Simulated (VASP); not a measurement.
# What goes wrong when SrCu2As2 is relaxed with a bad input, part 2 of 2

Some relaxations of SrCu2As2 get a fault in the input on purpose. Which of them show, and how? The starting structure is a computed structure from the Materials Project. The first relaxation on each setting starts from this cell expanded by 3 % in volume.

VASP 6.6.1.

Results so far: reference 18.46 Å³ an atom; a loose energy criterion for the relaxation 18.52 Å³ an atom.

## (5) Relaxation with one electron too many

Level of this step: PBEsol; plane waves and PAW (Sr_sv, As, Cu) (VASP).

A slip made on purpose: one electron too many. Against step 2 the input has NELECT = 43 (also changed: NELM).

INCAR reads:

```
SYSTEM = SrCu2As2
PREC = Accurate
ENCUT = 450
EDIFF = 1E-06
NELM = 60
ISMEAR = 1
SIGMA = 0.15
LREAL = .FALSE.
ALGO = Normal
GGA = PS
NBANDS = 27
LASPH = .TRUE.
LORBIT = 11
LWAVE = .FALSE.
LCHARG = .FALSE.
KPAR = 8
IBRION = 2
NSW = 50
ISIF = 3
EDIFFG = -0.006
NELECT = 43
```

POSCAR reads:

```
SrCu2As2
1.0
   -2.1134929043      2.1134929043      5.4645072423
    2.1134929043     -2.1134929043      5.4645072423
    2.1134929043      2.1134929043     -5.4645072423
Sr As Cu
1 2 2
Direct
    0.0000000000      0.0000000000      0.0000000000
    0.3702685700      0.3702685700      0.0000000000
    0.6297314300      0.6297314300      0.0000000000
    0.7500000000      0.2500000000      0.5000000000
    0.2500000000      0.7500000000      0.5000000000
```

KPOINTS reads:

```
Automatic mesh
0
Gamma
10 10 10
0 0 0
```

The projector-augmented-wave data sets are Sr_sv, As and Cu (PBE family, release 64).

Command:

```console
> mpirun -np 8 vasp_std
```

The program printed:

```text
[... set-up lines as in an earlier step ...]
 entering main loop
       N       E                     dE             d eps       ncg     rms          rms(c)
DAV:   1     0.339321399787E+03    0.33932E+03   -0.17215E+04  5508   0.165E+03
DAV:   2     0.119501115893E+02   -0.32737E+03   -0.31900E+03  5520   0.367E+02
DAV:   3    -0.189254664921E+02   -0.30876E+02   -0.29866E+02  7612   0.131E+02
DAV:   4    -0.205307317116E+02   -0.16053E+01   -0.15920E+01  9664   0.265E+01
DAV:   5    -0.205659640863E+02   -0.35232E-01   -0.35144E-01  7797   0.316E+00BRMIX: very serious problems
 the old and the new charge density differ
 old charge density:    42.00000 new   43.00000
BRMIX: very serious problems
 the old and the new charge density differ
 old charge density:    42.00000 new   43.00000
BRMIX: very serious problems
 the old and the new charge density differ
 old charge density:    42.00000 new   43.00000
BRMIX: very serious problems
 the old and the new charge density differ
 old charge density:    42.00000 new   43.00000
BRMIX: very serious problems
 the old and the new charge density differ
[...]
DAV:   9    -0.178026138145E+02    0.17550E+00   -0.12708E+00  8091   0.241E+01    0.941E-01
[...]
DAV:  15    -0.178067957157E+02    0.34862E-05   -0.20132E-05  8724   0.428E-02    0.288E-02
DAV:  16    -0.178067904310E+02    0.52847E-05   -0.10203E-05  8189   0.665E-02    0.678E-03
DAV:  17    -0.178067900244E+02    0.40666E-06   -0.52028E-06  6306   0.355E-02
   1 F= -.17806790E+02 E0= -.17806930E+02  d E =-.178068E+02
[... from here on, the cycles between the ionic steps are left out ...]
   2 F= -.18385418E+02 E0= -.18385137E+02  d E =-.578628E+00
   3 F= -.18389433E+02 E0= -.18389099E+02  d E =-.582643E+00
   4 F= -.18474974E+02 E0= -.18474920E+02  d E =-.855413E-01
   5 F= -.18619056E+02 E0= -.18619104E+02  d E =-.229623E+00
   6 F= -.18627911E+02 E0= -.18627989E+02  d E =-.238478E+00
   7 F= -.18631037E+02 E0= -.18631683E+02  d E =-.312612E-02
   8 F= -.18643081E+02 E0= -.18643419E+02  d E =-.151707E-01
   9 F= -.18643074E+02 E0= -.18643405E+02  d E =-.151636E-01
  10 F= -.18643372E+02 E0= -.18643635E+02  d E =-.298016E-03
[...]
hard stop encountered!  aborting job ...
[...]
soft stop encountered!  aborting job ...
  11 F= -.18643386E+02 E0= -.18643633E+02  d E =0.742695E-03
 deleting file STOPCAR
```

Wall time 6.8 min (8 MPI ranks of Intel Xeon Platinum 8488C (Sapphire Rapids), shared host); peak memory 4.2 GiB.

Logs of long relaxations may skip ionic steps without a mark.

The run was stopped at its time limit, after 11 ionic steps.

## (6) Relaxation with a functional's name that the tag doesn't take

A slip made on purpose: a functional's name that the tag doesn't take. Against step 2 the input has GGA = PBESOL (also changed: NELM).

Edit INCAR of step 5 so:

```diff
@@ -9,3 +9,3 @@
 ALGO = Normal
-GGA = PS
+GGA = PBESOL
 NBANDS = 27
@@ -20,2 +20 @@
 EDIFFG = -0.006
-NELECT = 43
```

POSCAR is that of step 5.

KPOINTS is that of step 5.

Command:

```console
> mpirun -np 8 vasp_std
```

The program printed:

```text
[banner, memory and clock lines left out]
running    8 mpi-ranks, on    1 nodes
[...]
|                                                                             |
|           W    W    AA    RRRRR   N    N  II  N    N   GGGG   !!!           |
|           W    W   A  A   R    R  NN   N  II  NN   N  G    G  !!!           |
|           W    W  A    A  R    R  N N  N  II  N N  N  G       !!!           |
|           W WW W  AAAAAA  RRRRR   N  N N  II  N  N N  G  GGG   !            |
|           WW  WW  A    A  R   R   N   NN  II  N   NN  G    G                |
|           W    W  A    A  R    R  N    N  II  N    N   GGGG   !!!           |
|                                                                             |
|     For optimal performance we recommend to set                             |
|       NCORE = 2 up to number-of-cores-per-socket                            |
|     NCORE specifies how many cores store one orbital (NPAR=cpu/NCORE).      |
|     This setting can greatly improve the performance of VASP for DFT.       |
[...]
|     calculations (for HF NCORE is supported but not extensively tested      |
|     yet).                                                                   |
|                                                                             |

|                                                                             |
|     EEEEEEE  RRRRRR   RRRRRR   OOOOOOO  RRRRRR      ###     ###     ###     |
|     E        R     R  R     R  O     O  R     R     ###     ###     ###     |
|     E        R     R  R     R  O     O  R     R     ###     ###     ###     |
|     EEEEE    RRRRRR   RRRRRR   O     O  RRRRRR       #       #       #      |
|     E        R   R    R   R    O     O  R   R                               |
|     E        R    R   R    R   O     O  R    R      ###     ###     ###     |
|     EEEEEEE  R     R  R     R  OOOOOOO  R     R     ###     ###     ###     |
|                                                                             |
|     Error: One of the selected functionals does not exist.                  |
|                                                                             |
|       ---->  I REFUSE TO CONTINUE WITH THIS SICK JOB ... BYE!!! <----       |
|                                                                             |

1
1
1
1
1
1
1
1
```

The job ended after 6.8 s (8 MPI ranks).

VASP stopped with this message: “Error: One of the selected functionals does not exist”.

## (7) Comparison

```
                                          run            ended  volume (Å³/atom)  change (%)  pressure left (GPa)  core minutes
                                    reference        converged            18.458           -                -0.04          82.4
                   an ionic step far too long  cut off by time                 -           -                    -          54.3
  a loose energy criterion for the relaxation        converged            18.521        0.34                -0.05          24.1
                        one electron too many  cut off by time                 -           -                    -          54.1
a functional's name that the tag doesn't take  stopped by VASP                 -           -                    -         0.907
```

Core minutes are wall time times ranks, summed over the relaxations behind a row (those for a bulk modulus apart), on shared hosts.

## (8) Outcome

```
volume of the reference                                                   : 18.46 Å³/atom
volume against the reference, a loose energy criterion for the relaxation : +0.34 %
run with an ionic step far too long                                       : cut off by time
run with one electron too many                                            : cut off by time
run with a functional's name that the tag doesn't take                    : stopped by VASP
```

What this shows: VASP stopped by itself in the run with a functional's name that the tag doesn't take. The runs with an ionic step far too long and one electron too many were cut off by time, so they give no result to compare. The log of the run with one electron too many holds a warning on the charge density. Finished, but with signs in the output that stand out against the reference: a loose energy criterion for the relaxation, with the volume changed by +0.3 % (signs: forces of up to 0.12 eV/Å). The reference was restarted once and the runs with a slip weren't, so their cells may not have settled fully. Further runs on this material are not shown.

[Lines on the potential files, build, host, timing and source positions are cut from VASP's logs without a mark.]

[Logs are printed without paths, hosts, clocks, repeated set-up lines and the standing remarks that a program may print on its own settings, such as how far it seeks lower states.]

[Hosts, paths, dates, database ids (printed as entryN), source tags and the programs' standing remarks are cut or masked in the printed files.]
